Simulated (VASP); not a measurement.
# ScIr (Pm-3m) in VASP: notebook

The runs below take ScIr through single point, relaxation of cell and atoms, with PBEsol.

All numbers are computed with VASP 6.6.1; they aren't measurements. Logs are shortened: lines on timing, memory, paths and dates and some standing lists are left out, and cuts for length are marked.

### Step 1. The cell of the first run

Symmetry: Pm-3m, No. 221, cubic system. Conventional cell: a = 3.189 Å, b = 3.189 Å, c = 3.189 Å, α = 90.00°, β = 90.00°, γ = 90.00°. Sc (site symmetry m-3m) has 8 Ir at 2.76 Å and 6 Sc at 3.19 Å within 3.6 Å. Within 3.6 Å of Ir (site symmetry m-3m) lie 8 Sc at 2.76 Å and 6 Ir at 3.19 Å.

### Step 2. Single point, PBEsol

The input, INCAR:

```
SYSTEM = ScIr
PREC = Accurate ; ENCUT = 500
EDIFF = 1E-6 ; ISMEAR = -1
SIGMA = 0.08 ; LREAL = .FALSE.
LASPH = .TRUE. ; NELM = 120
ALGO = Normal ; ISIF = 2
LWAVE = .FALSE. ; LCHARG = .FALSE.
GGA = PS ; NBANDS = 17
GGA_COMPAT = .FALSE.
```

The input, KPOINTS:

```
Automatic mesh
0
G
  14 14 14
  0 0 0
```

The input, POSCAR:

```
ScIr
1.0
    3.1890704884      0.0000000000      0.0000000000
    0.0000000000      3.1890704884      0.0000000000
    0.0000000000      0.0000000000      3.1890704884
Sc Ir
1 1
Direct
    0.5000000000      0.5000000000      0.5000000000
    0.0000000000      0.0000000000      0.0000000000
```

Potentials or basis: VASP PAW PBE potentials, release 64 (Sc_sv, Ir).

Launch:

```bash
$ cat potpaw_PBE.64/Sc_sv/POTCAR potpaw_PBE.64/Ir/POTCAR > POTCAR
$ mpirun -np 1 vasp_std > vasp.out
```

OUTCAR:

```text
SYSTEM = ScIr
   PREC = Accurate
   ENCUT = 500
   EDIFF = 1E-6
   ISMEAR = -1
   LREAL = .FALSE.
   LASPH = .TRUE.
   NELM = 120
   ISIF = 2
   GGA = PS

 ion  position               nearest neighbor table
   1  0.500  0.500  0.500-   2 2.76   2 2.76   2 2.76   2 2.76   2 2.76   2 2.76   2 2.76   2 2.76

   2  0.000  0.000  0.000-   1 2.76   1 2.76   1 2.76   1 2.76   1 2.76   1 2.76   1 2.76   1 2.76

  LATTYP: Found a simple cubic cell.
 ALAT       =     3.1890704884

  Lattice vectors:

 A1 = (   3.1890704884,   0.0000000000,   0.0000000000)
 A2 = (   0.0000000000,   3.1890704884,   0.0000000000)
 A3 = (   0.0000000000,   0.0000000000,   3.1890704884)

Analysis of symmetry for initial positions (statically):
=====================================================================
 Subroutine PRICEL returns:
 Original cell was already a primitive cell.

 Routine SETGRP: Setting up the symmetry group for a
 simple cubic supercell.

 Subroutine GETGRP returns: Found 48 space group operations
 (whereof 48 operations were pure point group operations)
 out of a pool of 48 trial point group operations.

The static configuration has the point symmetry O_h .

Analysis of symmetry for dynamics (positions and initial velocities):
=====================================================================
 Subroutine PRICEL returns:
 Original cell was already a primitive cell.

 Routine SETGRP: Setting up the symmetry group for a
 simple cubic supercell.

 Subroutine GETGRP returns: Found 48 space group operations
 (whereof 48 operations were pure point group operations)
 out of a pool of 48 trial point group operations.

The dynamic configuration has the point symmetry O_h .

 Subroutine INISYM returns: Found 48 space group operations
 (whereof 48 operations are pure point group operations),
 and found     1 'primitive' translations

----------------------------------------------------------------------------------------

                                     Primitive cell

  volume of cell :      32.4334

  direct lattice vectors                    reciprocal lattice vectors
     3.189070488  0.000000000  0.000000000     0.313570993  0.000000000  0.000000000
     0.000000000  3.189070488  0.000000000     0.000000000  0.313570993  0.000000000
     0.000000000  0.000000000  3.189070488     0.000000000  0.000000000  0.313570993

  length of vectors
     3.189070488  3.189070488  3.189070488     0.313570993  0.313570993  0.313570993

  position of ions in fractional coordinates (direct lattice)
     0.500000000  0.500000000  0.500000000
     0.000000000  0.000000000  0.000000000

  ion indices of the primitive-cell ions
   primitive index   ion index
                 1           1
                 2           2

----------------------------------------------------------------------------------------

 KPOINTS: Automatic mesh

Automatic generation of k-mesh.
 Grid dimensions read from file:
 generate k-points for:   14   14   14

 Generating k-lattice:

  Cartesian coordinates                     Fractional coordinates (reciprocal lattice)
     0.022397928  0.000000000  0.000000000     0.071428571  0.000000000  0.000000000
     0.000000000  0.022397928  0.000000000     0.000000000  0.071428571  0.000000000
     0.000000000  0.000000000  0.022397928     0.000000000  0.000000000  0.071428571

  Length of vectors
     0.022397928  0.022397928  0.022397928

  Shift w.r.t. Gamma in fractional coordinates (k-lattice)
     0.000000000  0.000000000  0.000000000

 Subroutine IBZKPT returns following result:
 ===========================================

 Found    120 irreducible k-points:

 Following reciprocal coordinates:
            Coordinates               Weight
  0.000000  0.000000  0.000000      1.000000
  0.071429  0.000000  0.000000      6.000000
  0.142857  0.000000  0.000000      6.000000
  0.214286  0.000000  0.000000      6.000000
  0.285714  0.000000  0.000000      6.000000
  0.357143  0.000000  0.000000      6.000000
[... 16 lines left out ...]
  0.285714  0.214286  0.000000     24.000000
  0.357143  0.214286  0.000000     24.000000
 [... further k-points ...]
   k-points           NKPTS =    120   k-points in BZ     NKDIM =    120   number of bands    NBANDS=     17
   number of dos      NEDOS =    301   number of ions     NIONS =      2
   total plane-waves  NPLWV =  13824
   dimension x,y,z NGX =    24 NGY =   24 NGZ =   24
   dimension x,y,z NGXF=    48 NGYF=   48 NGZF=   48
   ions per type =               1   1
   NGX,Y,Z   is equivalent  to a cutoff of  12.51, 12.51, 12.51 a.u.
   NGXF,Y,Z  is equivalent  to a cutoff of  25.02, 25.02, 25.02 a.u.
 SYSTEM =  ScIr
   PREC   = accura    normal or accurate (medium, high low for compatibility)
   ISTART =      0    job   : 0-new  1-cont  2-samecut
   ICHARG =      2    charge: 1-file 2-atom 10-const
   ISPIN  =      1    spin polarized calculation?
   LNONCOLLINEAR =      F non collinear calculations
   LSORBIT =      F    spin-orbit coupling
   LASPH  =      T    aspherical Exc in radial PAW
   ENCUT  =  500.0 eV  36.75 Ry    6.06 a.u.   5.81  5.81  5.81*2*pi/ulx,y,z
   NELM   =    120;   NELMIN=  2; NELMDL= -5     # of ELM steps
   EDIFF  = 0.1E-05   stopping-criterion for ELM
   LREAL  =      F    real-space projection
   EDIFFG = 0.1E-04   stopping-criterion for IOM
   NSW    =      0    number of steps for IOM
   IBRION =     -1    ionic relax: 0-MD 1-quasi-New 2-CG
   NFREE  =      0    steps in history (QN), initial steepest desc. (CG)
   ISIF   =      2    stress and relaxation
   ISYM   =      2    0-nonsym 1-usesym 2-fastsym
   POTIM  = 0.5000    time-step for ionic-motion
   TEBEG  =    0.0;   TEEND  =   0.0 temperature during run
   PSTRESS=    0.0 pullay stress
   NELECT =      20.0000    total number of electrons
   NUPDOWN=      -1.0000    fix difference up-down
   EMIN   =  10.00;   EMAX   =-10.00  energy-range for DOS
   EFERMI =   0.00;   METHOD = LEGACY
   ISMEAR =    -1;   SIGMA  =   0.08  broadening in eV -4-tet -1-fermi 0-gaus
   EFERMI_NEDOS =   21; number of points for ismear=-14 and -15
   IALGO  =     38    algorithm
   IMIX   =      4    mixing-type and parameters
     AMIX     =   0.40;   BMIX     =  1.00
     AMIX_MAG =   1.60;   BMIX_MAG =  1.00
  volume/ion in A,a.u.               =      16.22       109.44
  Fermi-wavevector in a.u.,A,eV,Ry     =   1.393437  2.633214 26.417984  1.941667
  Thomas-Fermi vector in A             =   2.517083
   LORBIT       =      0    0 simple, 1 ext, 2 COOP (PROOUT), +10 PAW based schemes
   GGA     = PS    functional components
   LHFCALC =     F    Hartree Fock is set to
   AEXX    =    0.0000 exact exchange contribution
   IVDW    =     0    specifies the selected vdW correction
   LEPSILON=     F    determine dielectric tensor
   LRPA    =     F    only Hartree local field effects (RPA)
 non-spin polarized calculation
  energy-cutoff  :      500.00
  volume of cell :       32.43
 maximum number of plane-waves:       844
 NGX is ok and might be reduce to    24
   NGX = 11   NGY = 11   NGZ = 11

 number of electron      20.0000010 magnetization

 Free energy of the ion-electron system (eV)
  ---------------------------------------------------
  ext. energy  EPLUGINS =         0.00000000
  ---------------------------------------------------
  free energy    TOTEN  =       -18.45533786 eV

  energy without entropy =      -18.44016605  energy(sigma->0) =      -18.44775196

 E-fermi :   7.3469     XC(G=0): -12.5690

 val. band max:        7.3085155494   @ k =   0.5000   0.4286   0.4286
 cond. band min:       7.3574145763   @ k =   0.5000   0.4286   0.3571
 fundamental gap:      0.0488990269
 Fermi energy:         7.3468952697

 k-point     1 :       0.0000    0.0000    0.0000
  band No.  band energies     occupation
      1     -41.5510      2.00000
      2     -20.1766      2.00000
      3     -20.1766      2.00000
      4     -20.1766      2.00000
      5      -0.7300      2.00000
      6       2.2850      2.00000
[... 9 lines left out ...]
     16      15.6685      0.00000
     17      15.6685      0.00000

 k-point     2 :       0.0714    0.0000    0.0000
  band No.  band energies     occupation
      1     -41.5494      2.00000
      2     -20.1936      2.00000
      3     -20.1760      2.00000
      4     -20.1760      2.00000
      5      -0.6258      2.00000
      6       2.3271      2.00000
[... 9 lines left out ...]
     16      15.2764      0.00000
     17      16.0498      0.00000

 k-point     3 :       0.1429    0.0000    0.0000
  band No.  band energies     occupation
      1     -41.5446      2.00000
      2     -20.2410      2.00000
      3     -20.1743      2.00000
      4     -20.1743      2.00000
      5      -0.3219      2.00000
      6       2.4502      2.00000
[... 9 lines left out ...]
     16      14.3439      0.00000
     17      16.9840      0.00000

 k-point     4 :       0.2143    0.0000    0.0000
  band No.  band energies     occupation
      1     -41.5378      2.00000
      2     -20.3087      2.00000
      3     -20.1719      2.00000
      4     -20.1719      2.00000
      5       0.1541      2.00000
      6       2.6432      2.00000
[... 9 lines left out ...]
     16      13.2989      0.00000
     17      18.2019      0.00000

 k-point     5 :       0.2857    0.0000    0.0000
  band No.  band energies     occupation
      1     -41.5302      2.00000
      2     -20.3829      2.00000
      3     -20.1692      2.00000
      4     -20.1692      2.00000
      5       0.7489      2.00000
      6       2.8843      2.00000
[... 9 lines left out ...]
     16      12.5326      0.00000
     17      19.5638      0.00000

 k-point     6 :       0.3571    0.0000    0.0000
  band No.  band energies     occupation
      1     -41.5233      2.00000
      2     -20.4489      2.00000
      3     -20.1667      2.00000
      4     -20.1667      2.00000
      5       1.3677      2.00000
      6       3.1350      2.00000
[... 9 lines left out ...]
     16      12.2510      0.00000
     17      20.9766      0.00000

 k-point     7 :       0.4286    0.0000    0.0000
  band No.  band energies     occupation
      1     -41.5185      2.00000
      2     -20.4941      2.00000
      3     -20.1650      2.00000
      4     -20.1650      2.00000
      5       1.8591      2.00000
      6       3.3351      2.00000
[... 9 lines left out ...]
     16      12.2536      0.00000
     17      22.3099      0.00000

 k-point     8 :       0.5000    0.0000    0.0000
  band No.  band energies     occupation
      1     -41.5168      2.00000
      2     -20.5102      2.00000
      3     -20.1644      2.00000
      4     -20.1644      2.00000
      5       2.0497      2.00000
      6       3.4137      2.00000
[... 9 lines left out ...]
     16      12.2841      0.00000
     17      22.4051      0.00000
[... 203 lines left out ...]
      1     -41.5183      2.00000
      2     -20.4372      2.00000
      3     -20.2205      2.00000
      4     -20.1607      2.00000
      5       1.5821      2.00000
      6       3.2473      2.00000
[... 9 lines left out ...]
     16      12.5239      0.00000
     17      18.7228      0.00000

 k-point    20 :       0.4286    0.1429    0.0000
  band No.  band energies     occupation
      1     -41.5138      2.00000
      2     -20.4806      2.00000
      3     -20.2174      2.00000
      4     -20.1584      2.00000
      5       2.0134      2.00000
      6       3.4501      2.00000
[... 9 lines left out ...]
     16      12.3095      0.00000
     17      19.4853      0.00000

 k-point    21 :       0.5000    0.1429    0.0000
  band No.  band energies     occupation
      1     -41.5121      2.00000
      2     -20.4960      2.00000
      3     -20.2163      2.00000
      4     -20.1576      2.00000
      5       2.1837      2.00000
      6       3.6097      2.00000
[... 9 lines left out ...]
     16      12.2776      0.00000
     17      19.8201      0.00000

 k-point    22 :       0.2143    0.2143    0.0000
  band No.  band energies     occupation
      1     -41.5259      2.00000
      2     -20.3086      2.00000
      3     -20.2794      2.00000
      4     -20.1635      2.00000
      5       0.8811      2.00000
      6       2.9665      2.00000
[... 9 lines left out ...]
     16      14.3398      0.00000
     17      16.1100      0.00000

 k-point    23 :       0.2857    0.2143    0.0000
  band No.  band energies     occupation
      1     -41.5191      2.00000
      2     -20.3654      2.00000
      3     -20.2830      2.00000
      4     -20.1587      2.00000
      5       1.3289      2.00000
      6       3.1069      2.00000
[... 9 lines left out ...]
     16      13.5394      0.00000
     17      16.6377      0.00000

 k-point    24 :       0.3571    0.2143    0.0000
  band No.  band energies     occupation
      1     -41.5129      2.00000
      2     -20.4249      2.00000
      3     -20.2771      2.00000
      4     -20.1543      2.00000
      5       1.7572      2.00000
      6       3.2098      2.00000
[... 9 lines left out ...]
     16      12.7456      0.00000
     17      17.4272      0.00000

 [... further k-points ...]

------------------------ aborting loop because EDIFF is reached ----------------------------------------

  FORCE on cell =-STRESS in cart. coord.  units (eV):
  Direction    XX          YY          ZZ          XY          YZ          ZX
  --------------------------------------------------------------------------------------
  -------------------------------------------------------------------------------------
  Total        0.0783450      0.0783450      0.0783450      0.0000000      0.0000000     -0.0000000
  in kB        3.8701639      3.8701639      3.8701639      0.0000000      0.0000000     -0.0000000
  external PRESSURE =       3.8701639 kB  Pullay stress =       0.0000000 kB

 VOLUME and BASIS-vectors are now :
 -----------------------------------------------------------------------------
  energy-cutoff  :      500.00
  volume of cell :       32.43
      direct lattice vectors                 reciprocal lattice vectors
     3.189070488  0.000000000  0.000000000     0.313570993  0.000000000  0.000000000
     0.000000000  3.189070488  0.000000000     0.000000000  0.313570993  0.000000000
     0.000000000  0.000000000  3.189070488     0.000000000  0.000000000  0.313570993

 POSITION                                       TOTAL-FORCE (eV/Angst)
 -----------------------------------------------------------------------------------
      1.59454      1.59454      1.59454         0.000000      0.000000      0.000000
      0.00000      0.00000      0.00000         0.000000      0.000000      0.000000
 -----------------------------------------------------------------------------------
    total drift:                                0.000000      0.000000     -0.000000

  FREE ENERGIE OF THE ION-ELECTRON SYSTEM (eV)
  ---------------------------------------------------
  free  energy   TOTEN  =       -18.4553378639 eV

  energy  without entropy=      -18.4401660542  energy(sigma->0) =      -18.44775196
```

Wall time 32 s (1 thread of Intel Xeon (Emerald Rapids), shared host); peak memory 0.19 GiB.

What came out:

```
Free energy            : -18.4553 eV
Pressure               : 0.4 GPa
Band gap on the k mesh : zero (bands 10 and 11 overlap by 0.57 eV)
```

Caveat: the PAW data sets were made with another functional, which shifts forces and pressure a little; spin-orbit coupling is left out, which moves the levels of the heavy elements.

### Step 3. Relaxation of cell and atoms, PBEsol

This run uses another cell than the first one, of 16.48 Å³/atom.

The input, INCAR:

```
PREC     = Accurate       # precision mode
ENCUT    = 500            # plane-wave cutoff, eV
EDIFF    = 1E-7           # SCF threshold, eV
ISMEAR   = -1             # smearing method
SIGMA    = 0.08           # smearing width, eV
LREAL    = F              # projectors in reciprocal space
LASPH    = T              # aspherical terms in the spheres
NELM     = 120            # most SCF steps
ALGO     = Normal         # electronic algorithm
ISIF     = 3              # what is computed and relaxed
LWAVE    = F              # write WAVECAR
LCHARG   = F              # write CHGCAR
GGA      = PS             # functional
IBRION   = 2              # ionic algorithm
NSW      = 100            # ionic steps
EDIFFG   = -0.002         # ionic threshold
GGA_COMPAT= F            
NELMIN   = 4
```

The input, KPOINTS:

```
regular mesh
0
Gamma
  14 14 14
```

The input, POSCAR:

```
ScIr
1.0
    3.2060000000      0.0000000000      0.0000000000
    0.0000000000      3.2060000000      0.0000000000
    0.0000000000      0.0000000000      3.2060000000
Sc Ir
1 1
Direct
    0.5000000000      0.5000000000      0.5000000000
    0.0000000000      0.0000000000      0.0000000000
```

Potentials or basis: VASP PAW PBE potentials, release 64 (Sc_sv, Ir).

Launch:

```bash
$ cat potpaw_PBE.64/Sc_sv/POTCAR potpaw_PBE.64/Ir/POTCAR > POTCAR
$ mpirun -np 1 vasp_std > vasp.out
```

Wall time 66 s (1 thread of Intel Xeon (Emerald Rapids), shared host); peak memory 0.2 GiB.

The run converged. Its results:

| Property | Result |
| --- | --- |
| Free energy | -18.4557 eV |
| Relaxed volume | 16.25 Å³/atom |
| Relaxed cell | a = 3.191 Å, b = 3.191 Å, c = 3.191 Å, α = 90.00°, β = 90.00°, γ = 90.00° |
| Space group after relaxing (to 0.1 Å) | Pm-3m (No. 221) |
| Energy gained by relaxing | 1.8 meV/atom |
| Ionic steps | 3 |
| Pressure after relaxing | 0.0 GPa |
| Band gap on the k mesh | zero (bands 10 and 11 overlap by 0.57 eV) |

The path:
```
step  energy change (eV)  largest force (eV/Å)  pressure (GPa)  volume (Å³)
   1              0.0000                0.0000           -2.46        32.95
   2              0.0066                0.0000            4.46        31.76
   3             -0.0035                0.0000           -0.01        32.50
```

Final structure:
```yaml
crystal:
  lattice:
    - [3.19138, 0.00000, 0.00000]
    - [0.00000, 3.19138, 0.00000]
    - [0.00000, 0.00000, 3.19138]
  atoms:
    - { symbol: Sc, position: [0.50000, 0.50000, 0.50000] }
    - { symbol: Ir, position: [0.00000, 0.00000, 0.00000] }
```

Levels at points of the mesh, in eV from the Fermi level:
| k point | band 8 | band 9 | band 10 | band 11 | band 12 | band 13 |
| --- | --- | --- | --- | --- | --- | --- |
| (0.00, 0.00, 0.00) | -1.86 | -1.86 | -1.86 | 2.30 | 2.30 | 4.45 |
| (0.50, 0.00, 0.00) | -2.30 | -2.30 | -1.26 | 0.14 | 0.45 | 1.70 |
| (0.50, 0.50, 0.00) | -3.26 | -0.26 | 0.34 | 0.85 | 0.85 | 2.86 |
| (0.50, 0.50, 0.50) | -1.11 | -1.11 | -1.11 | -0.18 | -0.18 | 4.52 |

Caveat: the PAW data sets were made with another functional, which shifts forces and pressure a little; spin-orbit coupling is left out, which moves the levels of the heavy elements.

The gap in the log of VASP goes by the Fermi energy; the results here count the filled bands.